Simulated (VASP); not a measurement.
# CaPb (P4/mmm) in VASP: notebook

The runs below take CaPb through single point, relaxation of cell and atoms, with LDA.

Program: VASP 6.6.1. These are calculated values, not measurements. Logs are shortened: lines on timing, memory, paths and dates and some standing lists are left out, and cuts for length are marked.

### Step 1. The cell of the first run

It takes space group P4/mmm (No. 123, tetragonal). The conventional cell has a = 3.488 Å, b = 3.488 Å, c = 4.493 Å, α = 90.00°, β = 90.00°, γ = 90.00°. Within 4.5 Å of Ca (site symmetry 4/mmm) lie 8 Pb at 3.34 Å and 6 Ca at 3.49 to 4.49 Å. Pb (site symmetry 4/mmm) has 8 Ca at 3.34 Å and 6 Pb at 3.49 to 4.49 Å within 4.5 Å.

### Step 2. Single point, LDA

File INCAR:

```
ALGO     = Normal         # electronic algorithm
EDIFF    = 1E-7           # SCF threshold, eV
ENCUT    = 520            # plane-wave cutoff, eV
GGA      = CA             # functional
ISIF     = 2              # what is computed and relaxed
ISMEAR   = -1             # smearing method
LASPH    = T              # aspherical terms in the spheres
LCHARG   = F              # write CHGCAR
LREAL    = F              # projectors in reciprocal space
LWAVE    = F              # write WAVECAR
NBANDS   = 19             # bands
NELM     = 80             # most SCF steps
PREC     = Accurate       # precision mode
SIGMA    = 0.05           # smearing width, eV
```

File KPOINTS:

```
k-points
0
Gamma
  11 11 8
```

File POSCAR:

```
CaPb
1.0
    3.4875556466      0.0000000000      0.0000000000
    0.0000000000      3.4875556466      0.0000000000
    0.0000000000      0.0000000000      4.4932732320
Ca Pb
1 1
Direct
    0.0000000000      0.0000000000      0.0000000000
    0.5000000000      0.5000000000      0.5000000000
```

Potentials or basis: VASP PAW LDA potentials, release 64 (Ca_sv, Pb_d).

Command:

```bash
cat potpaw_LDA.64/Ca_sv/POTCAR potpaw_LDA.64/Pb_d/POTCAR > POTCAR
mpirun -np 1 vasp_std > vasp.out
```

OUTCAR:

```text
EDIFF = 1E-7
   ENCUT = 520
   GGA = CA
   ISIF = 2
   ISMEAR = -1
   LASPH = T
   LREAL = F
   NELM = 80
   PREC = Accurate

 ion  position               nearest neighbor table
   1  0.000  0.000  0.000-   2 3.34   2 3.34   2 3.34   2 3.34   2 3.34   2 3.34   2 3.34   2 3.34

   2  0.500  0.500  0.500-   1 3.34   1 3.34   1 3.34   1 3.34   1 3.34   1 3.34   1 3.34   1 3.34

  LATTYP: Found a simple tetragonal cell.
 ALAT       =     3.4875556466
 C/A-ratio  =     1.2883732010

  Lattice vectors:

 A1 = (   3.4875556466,   0.0000000000,   0.0000000000)
 A2 = (   0.0000000000,   3.4875556466,   0.0000000000)
 A3 = (   0.0000000000,   0.0000000000,   4.4932732320)

Analysis of symmetry for initial positions (statically):
=====================================================================
 Subroutine PRICEL returns:
 Original cell was already a primitive cell.

 Routine SETGRP: Setting up the symmetry group for a
 simple tetragonal supercell.

 Subroutine GETGRP returns: Found 16 space group operations
 (whereof 16 operations were pure point group operations)
 out of a pool of 16 trial point group operations.

The static configuration has the point symmetry D_4h.

Analysis of symmetry for dynamics (positions and initial velocities):
=====================================================================
 Subroutine PRICEL returns:
 Original cell was already a primitive cell.

 Routine SETGRP: Setting up the symmetry group for a
 simple tetragonal supercell.

 Subroutine GETGRP returns: Found 16 space group operations
 (whereof 16 operations were pure point group operations)
 out of a pool of 16 trial point group operations.

The dynamic configuration has the point symmetry D_4h.

 Subroutine INISYM returns: Found 16 space group operations
 (whereof 16 operations are pure point group operations),
 and found     1 'primitive' translations

----------------------------------------------------------------------------------------

                                     Primitive cell

  volume of cell :      54.6519

  direct lattice vectors                    reciprocal lattice vectors
     3.487555647  0.000000000  0.000000000     0.286733776  0.000000000  0.000000000
[... 80 lines left out ...]
   ISPIN  =      1    spin polarized calculation?
   LNONCOLLINEAR =      F non collinear calculations
   LSORBIT =      F    spin-orbit coupling
   LASPH  =      T    aspherical Exc in radial PAW
   ENCUT  =  520.0 eV  38.22 Ry    6.18 a.u.   6.48  6.48  8.35*2*pi/ulx,y,z
   NELM   =     80;   NELMIN=  2; NELMDL= -5     # of ELM steps
   EDIFF  = 0.1E-06   stopping-criterion for ELM
   LREAL  =      F    real-space projection
   EDIFFG = 0.1E-05   stopping-criterion for IOM
   NSW    =      0    number of steps for IOM
   IBRION =     -1    ionic relax: 0-MD 1-quasi-New 2-CG
   NFREE  =      0    steps in history (QN), initial steepest desc. (CG)
   ISIF   =      2    stress and relaxation
   ISYM   =      2    0-nonsym 1-usesym 2-fastsym
   POTIM  = 0.5000    time-step for ionic-motion
   TEBEG  =    0.0;   TEEND  =   0.0 temperature during run
   PSTRESS=    0.0 pullay stress
   NELECT =      24.0000    total number of electrons
   NUPDOWN=      -1.0000    fix difference up-down
   EMIN   =  10.00;   EMAX   =-10.00  energy-range for DOS
   EFERMI =   0.00;   METHOD = LEGACY
   ISMEAR =    -1;   SIGMA  =   0.05  broadening in eV -4-tet -1-fermi 0-gaus
   EFERMI_NEDOS =   21; number of points for ismear=-14 and -15
   IALGO  =     38    algorithm
   IMIX   =      4    mixing-type and parameters
     AMIX     =   0.40;   BMIX     =  1.00
     AMIX_MAG =   1.60;   BMIX_MAG =  1.00
  volume/ion in A,a.u.               =      27.33       184.40
  Fermi-wavevector in a.u.,A,eV,Ry     =   1.244353  2.351486 21.067451  1.548414
  Thomas-Fermi vector in A             =   2.378623
   LORBIT       =      0    0 simple, 1 ext, 2 COOP (PROOUT), +10 PAW based schemes
   GGA     = CA    functional components
   LHFCALC =     F    Hartree Fock is set to
   AEXX    =    0.0000 exact exchange contribution
   IVDW    =     0    specifies the selected vdW correction
   LEPSILON=     F    determine dielectric tensor
   LRPA    =     F    only Hartree local field effects (RPA)
 non-spin polarized calculation
  energy-cutoff  :      520.00
  volume of cell :       54.65
 maximum number of plane-waves:      1497
 NGX is ok and might be reduce to    28
   NGX = 13   NGY = 13   NGZ = 17

 number of electron      24.0000001 magnetization

 Free energy of the ion-electron system (eV)
  ---------------------------------------------------
  ext. energy  EPLUGINS =         0.00000000
  ---------------------------------------------------
  free energy    TOTEN  =        -7.72408005 eV

  energy without entropy =       -7.71645484  energy(sigma->0) =       -7.72026745

 E-fermi :   5.8898     XC(G=0): -10.2078

 val. band max:        5.8882382727   @ k =   0.3636   0.2727   0.5000
 cond. band min:       5.8986537063   @ k =   0.1818   0.0000   0.2500
 fundamental gap:      0.0104154336
 Fermi energy:         5.8897889974

 k-point     1 :       0.0000    0.0000    0.0000
  band No.  band energies     occupation
      1     -35.0010      2.00000
      2     -16.3151      2.00000
      3     -16.2349      2.00000
      4     -16.2349      2.00000
      5     -10.9145      2.00000
      6     -10.7279      2.00000
[... 505 lines left out ...]
      6     -10.6889      2.00000
[... 11 lines left out ...]
     18      11.3349      0.00000
     19      12.1479      0.00000

 [... further k-points ...]

------------------------ aborting loop because EDIFF is reached ----------------------------------------

  FORCE on cell =-STRESS in cart. coord.  units (eV):
  Direction    XX          YY          ZZ          XY          YZ          ZX
  --------------------------------------------------------------------------------------
  -------------------------------------------------------------------------------------
  Total        0.0308148      0.0308148      0.0693623      0.0000000      0.0000000      0.0000000
  in kB        0.9033695      0.9033695      2.0334277      0.0000000      0.0000000      0.0000000
  external PRESSURE =       1.2800556 kB  Pullay stress =       0.0000000 kB

 VOLUME and BASIS-vectors are now :
 -----------------------------------------------------------------------------
  energy-cutoff  :      520.00
  volume of cell :       54.65
      direct lattice vectors                 reciprocal lattice vectors
     3.487555647  0.000000000  0.000000000     0.286733776  0.000000000  0.000000000
     0.000000000  3.487555647  0.000000000     0.000000000  0.286733776  0.000000000
     0.000000000  0.000000000  4.493273232     0.000000000  0.000000000  0.222554906

 POSITION                                       TOTAL-FORCE (eV/Angst)
 -----------------------------------------------------------------------------------
      0.00000      0.00000      0.00000         0.000000      0.000000      0.000000
      1.74378      1.74378      2.24664         0.000000      0.000000      0.000000
 -----------------------------------------------------------------------------------
    total drift:                                0.000000      0.000000      0.000000

  FREE ENERGIE OF THE ION-ELECTRON SYSTEM (eV)
  ---------------------------------------------------
  free  energy   TOTEN  =        -7.7240800528 eV

  energy  without entropy=       -7.7164548438  energy(sigma->0) =       -7.72026745
```

OSZICAR:

```text
N       E                     dE             d eps       ncg     rms          rms(c)
DAV:   1     0.231004632599E+03    0.23100E+03   -0.12327E+04  3990   0.141E+03
DAV:   2     0.374607563405E+01   -0.22726E+03   -0.22235E+03  4062   0.369E+02
DAV:   3    -0.735628291843E+01   -0.11102E+02   -0.10988E+02  5326   0.956E+01
DAV:   4    -0.781193537137E+01   -0.45565E+00   -0.45374E+00  6472   0.165E+01
DAV:   5    -0.782307481046E+01   -0.11139E-01   -0.11130E-01  5005   0.194E+00    0.346E+00
DAV:   6    -0.774869689081E+01    0.74378E-01   -0.11176E-01  5557   0.412E+00    0.205E+00
DAV:   7    -0.772552856265E+01    0.23168E-01   -0.48793E-02  5289   0.275E+00    0.345E-01
DAV:   8    -0.772403143015E+01    0.14971E-02   -0.62630E-03  6432   0.795E-01    0.572E-02
DAV:   9    -0.772407760577E+01   -0.46176E-04   -0.29114E-04  4841   0.129E-01    0.183E-02
DAV:  10    -0.772408030776E+01   -0.27020E-05   -0.21355E-05  7014   0.282E-02    0.603E-03
DAV:  11    -0.772408006201E+01    0.24575E-06   -0.10415E-06  4761   0.963E-03    0.132E-03
DAV:  12    -0.772408005281E+01    0.91964E-08   -0.12438E-07  3897   0.359E-03
   1 F= -.77240801E+01 E0= -.77202674E+01  d E =-.762521E-02
```

stdout:

```text
POSCAR found type information on POSCAR CaPb
 POSCAR found :  2 types and       2 ions
 scaLAPACK will be used
 LDA part: xc-table for (Slater(with rela. corr.)+CA(PZ))
 , standard interpolation
 POSCAR, INCAR and KPOINTS ok, starting setup
 FFT: planning ... GRIDC
 FFT: planning ... GRID_SOFT
 FFT: planning ... GRID
 WAVECAR not read
 entering main loop
```

Wall time 37 s (1 thread of Intel Xeon 6975P-C (Granite Rapids), shared host); peak memory 0.23 GiB.

What came out:

| Quantity | Value |
| --- | --- |
| Free energy | -7.7241 eV |
| Pressure | 0.1 GPa |
| Band gap on the k mesh | zero (bands 12 and 13 overlap by 3.11 eV) |

Stress tensor (GPa, compression positive):
```
0.09 0.00 0.00
0.00 0.09 0.00
0.00 0.00 0.20
```

Levels at points of the mesh, in eV from the Fermi level:
```
           k point  band 9  band 10  band 11  band 12  band 13  band 14  band 15  band 16
(0.00, 0.00, 0.00)  -16.52   -10.32    -0.60    -0.02     1.07     3.51     3.51     3.89
(0.00, 0.00, 0.50)  -16.52    -9.63    -4.38     1.12     1.97     1.97     2.82     4.56
```

Caveat: spin-orbit coupling is left out, which moves the levels of the heavy elements.

### Step 3. Relaxation of cell and atoms, LDA

This run uses another cell than the first one, of 29.43 Å³/atom.

File INCAR:

```
PREC     = Accurate       # precision mode
ENCUT    = 600            # plane-wave cutoff, eV
EDIFF    = 1E-7           # SCF threshold, eV
ISMEAR   = -1             # smearing method
SIGMA    = 0.05           # smearing width, eV
LREAL    = F              # projectors in reciprocal space
LASPH    = T              # aspherical terms in the spheres
NELM     = 60             # most SCF steps
ALGO     = Normal         # electronic algorithm
ISIF     = 3              # what is computed and relaxed
LWAVE    = F              # write WAVECAR
LCHARG   = F              # write CHGCAR
IBRION   = 2              # ionic algorithm
NSW      = 80             # ionic steps
EDIFFG   = -0.01          # ionic threshold
```

File KPOINTS:

```
Automatic mesh
0
Gamma
  11 11 8
```

File POSCAR:

```
CaPb
1.0
    3.5666356000      0.0000000000      0.0000000000
    0.0000000000      3.5666356000      0.0000000000
    0.0000000000      0.0000000000      4.6275119000
Ca Pb
1 1
Direct
    0.0000000000      0.0000000000      0.0000000000
    0.5000000000      0.5000000000      0.5000000000
```

Potentials or basis: VASP PAW LDA potentials, release 64 (Ca_sv, Pb_d).

Command:

```bash
cat potpaw_LDA.64/Ca_sv/POTCAR potpaw_LDA.64/Pb_d/POTCAR > POTCAR
mpirun -np 1 vasp_std > vasp.out
```

It took 1.7 min on 1 thread of Intel Xeon 6975P-C (Granite Rapids), shared host; peak memory 0.26 GiB.

The run converged. Its results:

```
Free energy                           : -7.7248 eV
Relaxed volume                        : 27.43 Å³/atom
Relaxed cell                          : a = 3.490 Å, b = 3.490 Å, c = 4.505 Å, α = 90.00°, β = 90.00°, γ = 90.00°
Space group after relaxing (to 0.1 Å) : P4/mmm (No. 123)
Energy gained by relaxing             : 17.9 meV/atom
Ionic steps                           : 3
Pressure after relaxing               : 0.0 GPa
Band gap on the k mesh                : zero (bands 12 and 13 overlap by 3.10 eV)
```

The path:
| step | energy change (eV) | largest force (eV/Å) | pressure (GPa) | volume (Å³) |
| --- | --- | --- | --- | --- |
| 1 | 0.0000 | 0.0000 | -2.67 | 58.87 |
| 2 | -0.0358 | 0.0000 | 0.06 | 54.79 |
| 3 | -0.0359 | 0.0000 | 0.00 | 54.87 |

Final structure:
```
Ca Pb
1.0
     3.49002    0.00000    0.00000
     0.00000    3.49002    0.00000
     0.00000    0.00000    4.50481
Ca Pb
1 1
Direct
  0.00000 0.00000 0.00000
  0.50000 0.50000 0.50000
```

Levels at points of the mesh, in eV from the Fermi level:
```tsv
k point	band 10	band 11	band 12	band 13	band 14	band 15
(0.00, 0.00, 0.00)	-10.31	-0.61	-0.03	1.06	3.51	3.51
(0.00, 0.00, 0.50)	-9.63	-4.38	1.12	1.98	1.98	2.80
```

Caveat: spin-orbit coupling is left out, which moves the levels of the heavy elements.
